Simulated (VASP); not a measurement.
# Si (I4_1/amd) in VASP: further runs, part 2 of 2

VASP 6.6.1. Earlier steps stand in the parts before.

### 3 Single point, PBE (strain +0.0875 x Voigt [0, 0, 1, 0, 0, 0])

Input file INCAR:

```
PREC = Accurate
ENCUT = 520
EDIFF = 1E-7
ISMEAR = 0
SIGMA = 0.05
LREAL = F
LASPH = T
NELM = 60
ALGO = Normal
ISIF = 2
LWAVE = F
LCHARG = T
GGA = PE
LELF = T
LVHAR = T
NBANDS = 11
```

Input file KPOINTS:

```
Automatic mesh
0
Gamma
  10 10 10
```

Input file POSCAR:

```
Si
1.0
    0.0000000000      2.7154700000      2.9530736250
    2.7154700000      0.0000000000      2.9530736250
    2.7154700000      2.7154700000      0.0000000000
Si
2
Direct
    0.5000000000      0.5000000000      0.5000000000
    0.7500000000      0.7500000000      0.7500000000
```

Potentials or basis: VASP PAW PBE potentials, release 64 (Si).

Started as:

```bash
cat potpaw_PBE.64/Si/POTCAR > POTCAR
mpirun -np 1 vasp_std > vasp.out
```

OUTCAR:

```text
PREC = Accurate
   ENCUT = 520
   EDIFF = 1E-7
   ISMEAR = 0
   LREAL = F
   LASPH = T
   NELM = 60
   ISIF = 2
   GGA = PE

 ion  position               nearest neighbor table
   1  0.500  0.500  0.500-   2 2.42   2 2.42   2 2.42   2 2.42
   2  0.750  0.750  0.750-   1 2.42   1 2.42   1 2.42   1 2.42

  LATTYP: Found a body centered tetragonal cell.
 ALAT       =     3.8402545022
 C/A-ratio  =     1.5379572491

  Lattice vectors:

 A1 = (  -2.7154700000,   0.0000000000,   2.9530736250)
 A2 = (   2.7154700000,   0.0000000000,   2.9530736250)
 A3 = (   0.0000000000,   2.7154700000,  -2.9530736250)

Analysis of symmetry for initial positions (statically):
=====================================================================
 Subroutine PRICEL returns:
 Original cell was already a primitive cell.

 Routine SETGRP: Setting up the symmetry group for a
 body centered tetragonal supercell.

 Subroutine GETGRP returns: Found 16 space group operations
 (whereof  8 operations were pure point group operations)
 out of a pool of 16 trial point group operations.

The static configuration has the point symmetry D_2d.
 The point group associated with its full space group is D_4h.

Analysis of symmetry for dynamics (positions and initial velocities):
=====================================================================
 Subroutine PRICEL returns:
 Original cell was already a primitive cell.

 Routine SETGRP: Setting up the symmetry group for a
 body centered tetragonal supercell.

 Subroutine GETGRP returns: Found 16 space group operations
 (whereof  8 operations were pure point group operations)
 out of a pool of 16 trial point group operations.

The dynamic configuration has the point symmetry D_2d.
 The point group associated with its full space group is D_4h.

 Subroutine INISYM returns: Found 16 space group operations
 (whereof  8 operations are pure point group operations),
 and found     1 'primitive' translations

[... 120 lines left out ...]
   LHFCALC =     F    Hartree Fock is set to
   AEXX    =    0.0000 exact exchange contribution
   IVDW    =     0    specifies the selected vdW correction
   LEPSILON=     F    determine dielectric tensor
   LRPA    =     F    only Hartree local field effects (RPA)
 non-spin polarized calculation
 Gauss-broadening in eV      SIGMA  =   0.05
  energy-cutoff  :      520.00
  volume of cell :       43.55
 maximum number of plane-waves:      1188
 NGX is ok and might be reduce to    30
   NGX = 15   NGY = 15   NGZ = 15

 number of electron       8.0000000 magnetization

 Free energy of the ion-electron system (eV)
  ---------------------------------------------------
  ext. energy  EPLUGINS =         0.00000000
  ---------------------------------------------------
  free energy    TOTEN  =       -10.74092459 eV

  energy without entropy =      -10.74092452  energy(sigma->0) =      -10.74092456

 E-fermi :   5.3675     XC(G=0):  -9.0913

 val. band max:        5.2315703743   @ k =   0.0000   0.0000   0.0000
 cond. band min:       5.5094191489   @ k =   0.4000   0.0000   0.4000
 fundamental gap:      0.2778487746
 Fermi energy:         5.3675465128

 k-point     1 :       0.0000    0.0000    0.0000
  band No.  band energies     occupation
      1      -6.3819      2.00000
      2       4.6057      2.00000
      3       5.2316      1.99988
      4       5.2316      1.99988
      5       7.3450      0.00000
      6       7.4709      0.00000
      7       7.4709      0.00000
      8       7.7802      0.00000
      9      11.9576      0.00000
     10      12.6583      0.00000
     11      13.4283      0.00000
[... 309 lines left out ...]
 k-point    24 :       0.4000    0.3000    0.0000
  band No.  band energies     occupation
      1      -4.5315      2.00000
      2      -0.6206      2.00000
      3       2.6352      2.00000
      4       3.1574      2.00000
      5       6.6295      0.00000
      6       7.6636      0.00000
      7      11.3686      0.00000
      8      11.8115      0.00000
      9      14.4490      0.00000
     10      15.4871      0.00000
     11      16.2840      0.00000

 [... further k-points ...]

------------------------ aborting loop because EDIFF is reached ----------------------------------------

  FORCE on cell =-STRESS in cart. coord.  units (eV):
  Direction    XX          YY          ZZ          XY          YZ          ZX
  --------------------------------------------------------------------------------------
  -------------------------------------------------------------------------------------
  Total       -0.5519657     -0.5519657     -2.9752127      0.0000000      0.0000000     -0.0000000
  in kB      -20.3061871    -20.3061871   -109.4546737      0.0000000      0.0000000     -0.0000000
  external PRESSURE =     -50.0223493 kB  Pullay stress =       0.0000000 kB

 VOLUME and BASIS-vectors are now :
 -----------------------------------------------------------------------------
  energy-cutoff  :      520.00
  volume of cell :       43.55
      direct lattice vectors                 reciprocal lattice vectors
     0.000000000  2.715470000  2.953073625    -0.184130187  0.184130187  0.169315115
     2.715470000  0.000000000  2.953073625     0.184130187 -0.184130187  0.169315115
     2.715470000  2.715470000  0.000000000     0.184130187  0.184130187 -0.169315115

 POSITION                                       TOTAL-FORCE (eV/Angst)
 -----------------------------------------------------------------------------------
      2.71547      2.71547      2.95307        -0.000000     -0.000000      0.000000
      4.07320      4.07320      4.42961         0.000000      0.000000      0.000000
 -----------------------------------------------------------------------------------
    total drift:                                0.000000     -0.000000     -0.000000

  FREE ENERGIE OF THE ION-ELECTRON SYSTEM (eV)
  ---------------------------------------------------
  free  energy   TOTEN  =       -10.7409245927 eV

  energy  without entropy=      -10.7409245221  energy(sigma->0) =      -10.74092456
```

Run time: 58 s. Hardware: 1 thread of AMD EPYC 7R43 (Zen 3), shared host; peak memory 0.14 GiB.

What came out:

* Free energy: -10.7409 eV
* Pressure: -5.0 GPa
* Band gap on the k mesh: 0.28 eV, indirect (least direct gap 1.77 eV)

Levels at points of the mesh, in eV from the valence-band top:
```
           k point  band 2  band 3  band 4  band 5  band 6  band 7
(0.00, 0.00, 0.00)   -0.63    0.00    0.00    2.11    2.24    2.24
(0.50, 0.00, 0.00)   -6.81   -1.72   -0.94    0.83    3.11    3.44
(0.50, 0.50, 0.00)   -8.06   -2.44   -2.44    1.08    1.08    9.18
(0.50, 0.00, 0.50)   -7.61   -3.02   -3.02    0.45    0.45    8.62
```

Caveat: the cell differs from its parent crystal (strain +0.0875 x Voigt [0, 0, 1, 0, 0, 0]).

### 4 Single point, PBE (strain +0.1000 x Voigt [0, 0, 1, 0, 0, 0])

Input file INCAR:

```
PREC = Accurate ; ENCUT = 520
EDIFF = 1E-6 ; ISMEAR = 0
SIGMA = 0.05 ; LREAL = False
LASPH = True ; NELM = 100
ALGO = Normal ; ISIF = 2
LWAVE = False ; LCHARG = False
GGA = PE ; NBANDS = 11
```

KPOINTS is that of step 3.

Input file POSCAR:

```
Si
1.0
    0.0000000000      2.7154700000      2.9870170000
    2.7154700000      0.0000000000      2.9870170000
    2.7154700000      2.7154700000      0.0000000000
Si
2
Direct
    0.5000000000      0.5000000000      0.5000000000
    0.7500000000      0.7500000000      0.7500000000
```

Started as:

```bash
cat potpaw_PBE.64/Si/POTCAR > POTCAR
mpirun -np 1 vasp_std > vasp.out
```

Run time: 53 s. Hardware: 1 thread of AMD EPYC 7R43 (Zen 3), shared host; peak memory 0.14 GiB.

The run converged. Its results:

* Free energy: -10.7042 eV
* Pressure: -5.8 GPa
* Band gap on the k mesh: 0.24 eV, indirect (least direct gap 1.62 eV)

Stress tensor (GPa, compression positive):
```
 -2.36   0.00   0.00
  0.00  -2.36   0.00
  0.00   0.00 -12.55
```

Levels at points of the mesh, in eV from the valence-band top:
```
           k point  band 2  band 3  band 4  band 5  band 6  band 7
(0.00, 0.00, 0.00)   -0.72    0.00    0.00    1.93    2.20    2.20
(0.50, 0.00, 0.00)   -6.79   -1.79   -0.91    0.71    3.10    3.45
(0.50, 0.50, 0.00)   -8.09   -2.38   -2.38    1.13    1.13    9.04
(0.50, 0.00, 0.50)   -7.59   -3.04   -3.04    0.41    0.41    8.40
```

Caveat: the cell differs from its parent crystal (strain +0.1000 x Voigt [0, 0, 1, 0, 0, 0]). A k mesh can miss the band edges.

### 5 The runs side by side

```tsv
cell	gap on the mesh (eV)	pressure (GPa)
a = 3.987, b = 3.987, c = 3.840 Å, angles 61.2, 61.2, 57.6°, 2 atoms	0.32	-4.2
a = 4.012, b = 4.012, c = 3.840 Å, angles 61.4, 61.4, 57.2°, 2 atoms	0.28	-5.0
a = 4.037, b = 4.037, c = 3.840 Å, angles 61.6, 61.6, 56.8°, 2 atoms	0.24	-5.8
```

Alike in all rows: task single point; level PBE; potentials or basis VASP PAW PBE potentials, release 64 (Si); no spin polarisation; k mesh 10 × 10 × 10; cutoff (eV) 520; smearing gaussian 0.05 eV.

Absolute energies hang on the potentials; compare differences alone.
